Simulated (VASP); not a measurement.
## Si: single point with r2SCAN

The system is Si.

```
Si
1.0
    -2.40120    2.40120    1.32237
     2.40120   -2.40120    1.32237
     2.40120    2.40120   -1.32237
Si
2
Direct
  0.25000 0.75000 0.50000
  0.50000 0.50000 0.00000
```

```
Program                : VASP 6.6.1
Task                   : single point
Functional             : r2SCAN
Potentials or basis    : VASP PAW PBE potentials, release 64 (Si)
Cutoff                 : 520 eV
k mesh                 : 18 × 18 × 18
Occupations            : gaussian, width 0.1 eV
Spin                   : no spin polarisation
Dipole correction      : no
Further INCAR settings : ALGO = Normal; EDIFF = 1e-06; NBANDS = 11
```

```
Pressure               : -0.1 GPa
Band gap on the k mesh : zero (band 4 reaches 11.38 eV, above the bottom of band 5 at 4.54 eV)
```

Stress tensor (GPa, compression positive):
```
-0.15  0.00  0.00
 0.00 -0.15  0.00
 0.00  0.00 -0.03
```

Levels at points of the mesh, in eV from the Fermi level:
```
           k point  band 1  band 2  band 3  band 4  band 5  band 6  band 7  band 8  band 9
(0.00, 0.00, 0.00)  -14.50   -2.74   -2.74   -2.04    1.89    7.94    9.38    9.38    9.94
(0.50, 0.00, 0.00)   -7.93   -7.12   -2.33   -1.84   -1.53    1.32    4.81    5.83    9.59
(0.50, 0.50, 0.00)  -11.24  -11.24    0.25    0.25    2.80    2.80    8.99    8.99   10.15
(0.50, 0.50, 0.50)   -8.76   -8.76   -7.13   -7.13    6.23    6.23   13.75   13.75   14.68
```

Wall time 6 min on 1 thread of Intel(R) Xeon(R) Platinum 8375C CPU @ 2.90GHz (Ice Lake), on a shared host, peak memory 0.25 GiB.

Caveat: the PAW data sets were made with another functional, which shifts forces and pressure a little.
